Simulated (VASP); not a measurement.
LiCa4F8 (a cell with a defect), 13 atoms in the cell. The cell holds a defect, 13 atoms: a = 5.299 Å, b = 5.299 Å, c = 5.299 Å, α = 90.00°, β = 90.00°, γ = 90.00°. 

```yaml
Program: VASP 6.6.1
Task: single point
Functional: PBE
Potentials_or_basis: VASP PAW PBE potentials, release 64 (Ca_sv, F, Li_sv)
Cutoff: 520 eV
k_mesh: 2 × 2 × 2
Occupations: fermi-dirac, width 0.05 eV
Spin: no spin polarisation
Dipole_correction: no
Charge: 1
Further_INCAR_settings: ALGO = Normal; EDIFF = 1e-06; NBANDS = 62; NELECT = 98.0
```

Potentials or basis: VASP PAW PBE potentials, release 64 (Ca_sv, F, Li_sv).

The run is started by

```sh
$ cat potpaw_PBE.64/Ca_sv/POTCAR potpaw_PBE.64/F/POTCAR potpaw_PBE.64/Li_sv/POTCAR > POTCAR
$ mpirun -np 1 vasp_std > vasp.out
```

Hardware: 1 thread of Intel(R) Xeon(R) 6975P-C (Granite Rapids), with other jobs on the host.

Q: Estimate the wall time of this run.

A: Wall time 43 s on 1 thread of Intel(R) Xeon(R) 6975P-C (Granite Rapids), with other jobs on the host, peak memory 0.25 GiB. Counts: scf iterations 15, k points 8.
